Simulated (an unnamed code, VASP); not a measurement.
**Ga2S3: VASP beside the unnamed code**

One calculation is typed for both programs; each brings its own data sets. How far apart do they land? The cell is taken from a series of runs on this material, whose earlier steps may have relaxed, scaled, displaced or heated it; both programs get it as it stands.

Method: plane waves, with VASP 6.6.1 beside it; HSE06, in the unnamed code.

## 1. The structure

The structure is monoclinic, space group Cc (No. 9). Conventional cell: a = 11.218 Å, b = 6.459 Å, c = 7.091 Å, α = 90.00°, β = 121.17°, γ = 90.00°. Nearest to Ga lie 4 S at 2.20 to 2.33 Å. Nearest to S lie 2 Ga at 2.20 Å. Nearest to S lie 3 Ga at 2.31 to 2.33 Å. Nearest to S lie 3 Ga at 2.32 to 2.33 Å. Farther neighbours and most contacts between anions are not listed.

Structure file:

```cif
data_structure
_symmetry_space_group_name_H-M 'Cc'
_symmetry_Int_Tables_number 9
_cell_length_a 11.2181
_cell_length_b 6.4589
_cell_length_c 7.0912
_cell_angle_alpha 90.000
_cell_angle_beta 121.170
_cell_angle_gamma 90.000
_cell_volume 439.63
loop_
_atom_site_label
_atom_site_type_symbol
_atom_site_symmetry_multiplicity
_atom_site_Wyckoff_symbol
_atom_site_fract_x
_atom_site_fract_y
_atom_site_fract_z
_atom_site_occupancy
Ga1 Ga 4 a 0.54195 0.90385 0.12763 1
Ga2 Ga 4 a 0.70098 0.43528 0.11643 1
S1 S 4 a 0.99874 0.09269 0.98036 1
S2 S 4 a 0.83736 0.41199 0.49862 1
S3 S 4 a 0.67026 0.08900 0.00978 1
```

## 2. The unnamed code: single point, HSE06

The unnamed code runs on its PAW soft_1 files.

A single point takes one fixed geometry, so differences don't come from the geometry; what else differs is listed under the comparison.

Input file input.yaml:

```yaml
crystal:
  lattice:
    - [5.609035, -3.229475, 0.0]
    - [5.609035, 3.229475, 0.0]
    - [-3.670261882, 0.0, 6.0674901715]
  atoms:
    - { symbol: Ga, position: [0.6380970711, 0.4458010409, 0.127626579] }
    - { symbol: Ga, position: [0.4458010409, 0.6380970711, 0.627626579] }
    - { symbol: Ga, position: [0.2657022248, 0.1362561714, 0.1164285488] }
    - { symbol: Ga, position: [0.1362561714, 0.2657022248, 0.6164285488] }
    - { symbol: S, position: [0.90604593, 0.0914295201, 0.9803630471] }
    - { symbol: S, position: [0.0914295201, 0.90604593, 0.4803630471] }
    - { symbol: S, position: [0.4253662859, 0.2493562714, 0.4986163641] }
    - { symbol: S, position: [0.2493562714, 0.4253662859, 0.9986163641] }
    - { symbol: S, position: [0.5812587516, 0.7592667328, 0.0097754608] }
    - { symbol: S, position: [0.7592667328, 0.5812587516, 0.5097754608] }
kpoints:
  mp_grid: { grid: [4, 4, 2] }
  band_path:
    path:
      - [0.0, 0.0, 0.0]
      - [-0.36320096, 0.36320096, 0.0]
      - [-0.63679904, -0.36320096, 0.0]
      - [-0.5, -0.5, 0.0]
      - [-0.5, -0.5, 0.5]
      - [-0.72948728, -0.27051272, 0.5]
      - [-0.27051272, 0.27051272, 0.5]
      - [0.0, 0.0, 0.5]
    npoints: 1
hamiltonian:
  xc: hse06
  pseudopotentials: { kind: paw, paw: { folder: soft_1 } }
scf:
  occupations: { method: fixed }
  n_extra_bands: 7
output:
  eigenvalues: true
```

Started as:

```console
dft run input.yaml --threads 4 --pin off --max-ram 138240MiB --backend cuda --events-out ev --progress --plain --runs-dir out --devices 1 --max-vram 26GiB
```

Numbers of over 12 decimals in the logs are rounded to 6 here.

What it wrote:

```text
scf.n_extra_bands = 7 over 44 filled bands (N_el = 88.0): the run solves 51 bands
GPUs: using 1 of 1 available (devices: 1).
Engine: dft, x86_64-unknown-linux-gnu
Pseudopotentials: kind: paw
Pseudopotential: Ga, paw, valence charge 13, recommended cutoff 420 eV (normal), soft_1/Ga.paw
Pseudopotential: S, paw, valence charge 6, recommended cutoff 420 eV (normal), soft_1/S.paw
Functional definition: HSE06
  parameter a = 0.25
  parameter omega = 0.11/bohr
  exchange = pbe_x - a*pbe_x_sr(omega) + a*exact_x_sr(omega)
  correlation = pbe_c
davidson cushion auto → on  (no smearing: the cushion is to keep the highest requested band from converging to the state above it; pin scf.eigensolver.cushion to override)
device memory: the entry about to start is reckoned to put 4.9 GiB on a device that reports 57.3 GiB free (of which the cap on the GPU budget leaves the run 26.0 GiB)
GPU FFT provider: cuFFT
GPU libraries: cuBLAS 13.8.2, cuFFT 12.4.0, cuSOLVER 12.3.4
Crystal: 10 atoms, lattice volume = 219.816 Å³
Basis set: ecut = 420 eV, 4277 PW (Γ)
Bands: 51, of which v1, the nominal top of the filled ones, is band 44 counted from 1 (43 counted from 0)
Symmetry: 2 space group operations
Space group: Cc (ITA 9), of the structure as read, at distance tolerance 6.0e-5 Å
k-points: 14 of 32 (time reversal used)
Non-local potential: Ga, projectors of the file, l = 0: 2, l = 1: 2, l = 2: 3, l = 3: 1
Non-local potential: S, projectors of the file, l = 0: 2, l = 1: 2, l = 2: 1
PAW form: soft (Blöchl's): semilocal exchange-correlation on the pseudo side does not see the compensation charge
PAW frozen core: Ga, regenerated for the run's functional, and the local potential with it (the file was generated under x = pbe(κ = 0.804, μ = 0.219515), c = pbe(β = 0.066725))
PAW frozen core: S, regenerated for the run's functional, and the local potential with it (the file was generated under x = pbe(κ = 0.804, μ = 0.219515), c = pbe(β = 0.066725))
PAW one-centre angular grid: Ga, 590 points (default); XC on 64 Gauss nodes
PAW one-centre angular grid: S, 110 points (default); XC on 64 Gauss nodes
Initial density: superposition of atomic densities (chi_scale 0.1, normalization cell, long waves kept (reshape's long-wave potential 0.05 eV rms))
Initial wavefunctions: pseudopotential atomic-orbital guess
GPU buffer pool allocated for 97200 grid points (all kernels)
GPU transforms: local potential and band sums: pruned to the plane-wave sphere, on 45×45×48
Functional: x = pbe(κ = 0.804, μ = 0.219515), c = pbe(β = 0.066725), warm-up for x = pbe(κ = 0.804, μ = 0.219515) + 0.25 (exact − pbe) at short range (hse, ω = 0.207870 Å⁻¹), c = pbe(β = 0.066725); HSE06 as pw.x's `hse` composes it (authors' and Libxc's form: `xc: wpbeh`)
SCF iter   1: F=—  HF=-20551.822598 eV  |F-HF|=—  |Δ(HF+E_count)|=         —  Δρ=5.10e-2  dr2=3.45e0  ethr=1.00e-1  ⟨swp⟩=5.0  Hψ=2230  notcnv=0
preconditioner: auto → none  [insulator: Δε(μ)=2.197 eV  Ē_g=13.811 eV  n_scr=52 (ndim 8)  ℏωp=23.5 eV  f_vac=0.000]
SCF iter   2: F=—  HF=-20551.181942 eV  |F-HF|=—  |Δ(HF+E_count)|=   6.41e-1  Δρ=1.97e-2  dr2=4.66e-1  ethr=3.92e-3  ⟨swp⟩=5.0  Hψ=2024  notcnv=0  defer=4
SCF iter   3: F=—  HF=-20551.153856 eV  |F-HF|=—  |Δ(HF+E_count)|=   2.81e-2  Δρ=8.77e-3  dr2=2.47e-1  ethr=5.30e-4  ⟨swp⟩=4.0  Hψ=2241  notcnv=0
iter 4 solved again at ethr=1.27e-5 eV; its pass at ethr=2.81e-4 eV (dr2=1.12e-2 eV) is discarded
SCF iter   4: F=—  HF=-20551.091132 eV  |F-HF|=—  |Δ(HF+E_count)|=   6.27e-2  Δρ=2.10e-3  dr2=1.15e-2  ethr=1.27e-5  ⟨swp⟩=3.9  Hψ=3694  notcnv=0
SCF iter   5: F=—  HF=-20551.088937 eV  |F-HF|=—  |Δ(HF+E_count)|=   2.19e-3  Δρ=6.70e-4  dr2=6.71e-4  ethr=1.27e-5  ⟨swp⟩=3.4  Hψ=1816  notcnv=0
SCF iter   6: F=-20551.089170 eV  HF=-20551.089152 eV  |F-HF|=1.81e-5  |Δ(HF+E_count)|=   2.15e-4  Δρ=2.34e-4  dr2=8.61e-5  ethr=7.63e-7  ⟨swp⟩=4.0  Hψ=2487  notcnv=0
SCF 1 stopped early in 6 iterations: F = -20551.089170 eV  dr2 = 8.61e-5
  greatest PAW one-centre occupation: 0.995 electrons in one spin orbital (limit 2), on the Ga atom at site 1 (counted from 0), in its partial waves of l = 2
device memory: the entry about to start is reckoned to put 5.7 GiB (of the 5.8 GiB reckoned in all, the device holds 0.1 GiB already) on a device that reports 57.2 GiB free (of which the cap on the GPU budget leaves the run 25.9 GiB)
GPU FFT provider: cuFFT
GPU libraries: cuBLAS 13.8.2, cuFFT 12.4.0, cuSOLVER 12.3.4
Initial density: handed on by an earlier stage of this run
Initial wavefunctions: those handed on with the density
GPU buffer pool allocated for 97200 grid points (all kernels)
GPU transforms: local potential and band sums: pruned to the plane-wave sphere, on 45×45×48
Functional: x = pbe(κ = 0.804, μ = 0.219515) + 0.25 (exact − pbe) at short range (hse, ω = 0.207870 Å⁻¹), c = pbe(β = 0.066725); HSE06 as pw.x's `hse` composes it (authors' and Libxc's form: `xc: wpbeh`)
Exchange kernel: α = 0.2500, screened, ω = 0.2079 Å⁻¹, Wigner–Seitz truncation, v(0) = 1037.3692 eV·Å³, q-mesh 4×4×2, nearest image of the exchange supercell L = 14.18 Å, pair-density grid 25×25×30, without the augmentation charges, whose exchange is taken in its separable form by FFT convolution over the k-point mesh (sized by the pseudopotential files, 36×36×45 at the most), smooth part of the exact exchange by density-matrix convolution in up to 4.74 GiB of GPU memory as planned if the GPU has room (build and FFT work areas not counted)
Frozen-core exchange: fock
SCF iter   1: F=—  HF=-20556.796950 eV  |F-HF|=—  |Δ(HF+E_count)|=         —  Δρ=1.24e-2  dr2=1.41e-1  ethr=9.78e-7  ⟨swp⟩=9.3  Hψ=4841  notcnv=0
preconditioner: auto → none  [insulator: Δε(μ)=2.980 eV  Ē_g=15.916 eV  n_scr=52 (ndim 8)  ℏωp=23.5 eV  f_vac=0.028]
SCF iter   2: F=—  HF=-20556.736097 eV  |F-HF|=—  |Δ(HF+E_count)|=   6.09e-2  Δρ=1.88e-3  dr2=1.54e-2  ethr=9.78e-7  ⟨swp⟩=5.0  Hψ=3332  notcnv=0
SCF iter   3: F=—  HF=-20556.772393 eV  |F-HF|=—  |Δ(HF+E_count)|=   3.63e-2  Δρ=2.15e-3  dr2=5.01e-3  ethr=9.78e-7  ⟨swp⟩=5.0  Hψ=3067  notcnv=0
SCF iter   4: F=—  HF=-20556.771786 eV  |F-HF|=—  |Δ(HF+E_count)|=   6.07e-4  Δρ=5.88e-4  dr2=5.04e-4  ethr=9.78e-7  ⟨swp⟩=3.4  Hψ=2255  notcnv=0
SCF iter   5: F=—  HF=-20556.773040 eV  |F-HF|=—  |Δ(HF+E_count)|=   1.25e-3  Δρ=2.93e-4  dr2=2.35e-4  ethr=4.57e-7  ⟨swp⟩=4.0  Hψ=2258  notcnv=0
SCF iter   6: F=-20556.772976 eV  HF=-20556.772980 eV  |F-HF|=4.73e-6  |Δ(HF+E_count)|=   5.92e-5  Δρ=3.35e-5  dr2=1.49e-5  ethr=2.56e-7  ⟨swp⟩=3.0  Hψ=1866  notcnv=0
SCF 2 stopped early in 6 iterations: F = -20556.772976 eV  dr2 = 1.49e-5
hybrid outer 1: dexx = +4.337e-2 eV, tail = 1.82e-4 eV
GPU FFT provider: cuFFT
GPU libraries: cuBLAS 13.8.2, cuFFT 12.4.0, cuSOLVER 12.3.4
GPU buffer pool allocated for 97200 grid points (all kernels)
GPU transforms: local potential and band sums: pruned to the plane-wave sphere, on 45×45×48
Exchange kernel: α = 0.2500, screened, ω = 0.2079 Å⁻¹, Wigner–Seitz truncation, v(0) = 1037.3692 eV·Å³, q-mesh 4×4×2, nearest image of the exchange supercell L = 14.18 Å, pair-density grid 25×25×30, without the augmentation charges, whose exchange is taken in its separable form by FFT convolution over the k-point mesh (sized by the pseudopotential files, 36×36×45 at the most), smooth part of the exact exchange by density-matrix convolution in up to 4.74 GiB of GPU memory as planned if the GPU has room (build and FFT work areas not counted)
Frozen-core exchange: fock
SCF iter   1: F=—  HF=-20556.771754 eV  |F-HF|=—  |Δ(HF+E_count)|=         —  Δρ=4.68e-5  dr2=9.23e-6  ethr=1.04e-6  ⟨swp⟩=3.0  Hψ=1749  notcnv=0
preconditioner: auto → none  [insulator: Δε(μ)=2.980 eV  Ē_g=15.794 eV  n_scr=52 (ndim 8)  ℏωp=23.5 eV  f_vac=0.031]
iter 2 solved again at ethr=5.86e-10 eV; its pass at ethr=8.89e-9 eV (dr2=5.15e-7 eV) is discarded
SCF iter   2: F=—  HF=-20556.771754 eV  |F-HF|=—  |Δ(HF+E_count)|=   4.43e-7  Δρ=1.88e-5  dr2=1.11e-6  ethr=5.86e-10  ⟨swp⟩=2.2  Hψ=4160  notcnv=0
SCF iter   3: F=—  HF=-20556.771759 eV  |F-HF|=—  |Δ(HF+E_count)|=   5.52e-6  Δρ=1.41e-5  dr2=4.32e-7  ethr=5.86e-10  ⟨swp⟩=5.9  Hψ=2773  notcnv=0
SCF iter   4: F=-20556.771759 eV  HF=-20556.771759 eV  |F-HF|=4.18e-8  |Δ(HF+E_count)|=   9.65e-8  Δρ=5.02e-6  dr2=5.76e-8  ethr=4.61e-10  ⟨swp⟩=3.0  Hψ=2149  notcnv=0
SCF 3 converged in 4 iterations: F = -20556.771759 eV  dr2 = 5.76e-8
hybrid outer 2: dexx = +4.922e-6 eV, tail = 2.87e-7 eV, Δε = 2.47e-3 eV (about 1.13e-4 eV left of the loop's levels)
device memory: the entry about to start is reckoned to put 1.4 GiB on a device that reports 57.4 GiB free (of which the cap on the GPU budget leaves the run 26.0 GiB)
NSCF: frozen V_eff on 8 k-points
hybrid SCF converged: 2 outer / 10 inner (+6 warm-up), last move |dexx| = 4.92e-6 eV, tail = 2.87e-7 eV
Stability not checked: this state was not tested for a lower state beside it, because the functional holds exact exchange (a hybrid, or Hartree-Fock), whose exchange loop this test does not read (fock_operator; see scf.lower_state_search)
Free energy (F): -20556.771758 eV
Frozen-core exchange: fock
Harris-Foulkes:  -20556.771758 eV  (|F-HF|=4.18e-8)
Internal energy: -20556.771758 eV  (E = F + TS)
E sigma→0 (E₀):  -20556.771758 eV
Fermi energy:    4.649986 eV
--- Per-component energies (eV) ---
  E_band       = -554.821318
  E_kinetic    = 1074.011470
  E_local      = -8178.717288  (includes V_loc(G=0)·N_el)
  E_nonlocal   = -156.028267
  E_hartree    = 4665.693339
  E_xc         = -630.778639
  E_vxc        = -575.444062  (∫ρ·V_xc dr)
  E_exx        = -260.799173  (= α·E_x^exact, valence–valence)
  E_paw        = -11534.686218  (= ΣΔE_a)
  E_vpaw       = -1528.422929  (= ΣTr[D̂ρ^β])
  E_aug_tail   = -0.000822  (compensation charges beyond the density's cutoff)
  E_ewald      = -5535.355071
  E_core_change = -0.111088  (= ΣΔE_core)
  E_smearing   = -0.000000  (= −TS)
  E_closure    = -0.000000  (closes the sum)
  Σ components = -20556.771758   (vs F -20556.771758, Δ=-3.64e-12)
--- Band table (eV; the first three rows and the last of 14) ---
  k-point 0: bands = [... 40 lower, 3.6120, 4.0245, 4.1707, 4.6500, 7.6315, 8.2964, 8.8502, 9.1533, ... 3 higher]
  k-point 1: bands = [... 40 lower, 3.5351, 3.5351, 4.0783, 4.0783, 8.8736, 8.8736, 9.5200, 9.5200, ... 3 higher]
  k-point 2: bands = [... 40 lower, 3.2103, 3.5595, 3.8955, 4.5970, 8.2724, 8.5101, 8.8989, 9.2926, ... 3 higher]
  k-point 13: bands = [... 40 lower, 3.2692, 3.2692, 4.0981, 4.0981, 8.3537, 8.3537, 9.2108, 9.2108, ... 3 higher]
```

It took 43 s on 1 × NVIDIA H100 80GB HBM3 (shared by up to 3 runs) with 4 threads of AMD EPYC 7R13 (Zen 3), shared host; peak memory 1.4 GiB.

[end of part 1 of 2]

[Lines on the potential files, build, host, timing and source positions are cut from VASP's logs without a mark.]

[Logs are printed without paths, hosts, clocks, repeated set-up lines and the standing remarks that a program may print on its own settings, such as how far it seeks lower states.]

[Hosts, paths, dates, database ids (printed as entryN), source tags and the programs' standing remarks are cut or masked in the printed files.]

[VASP runs that did not converge can be left out without a line of their own.]
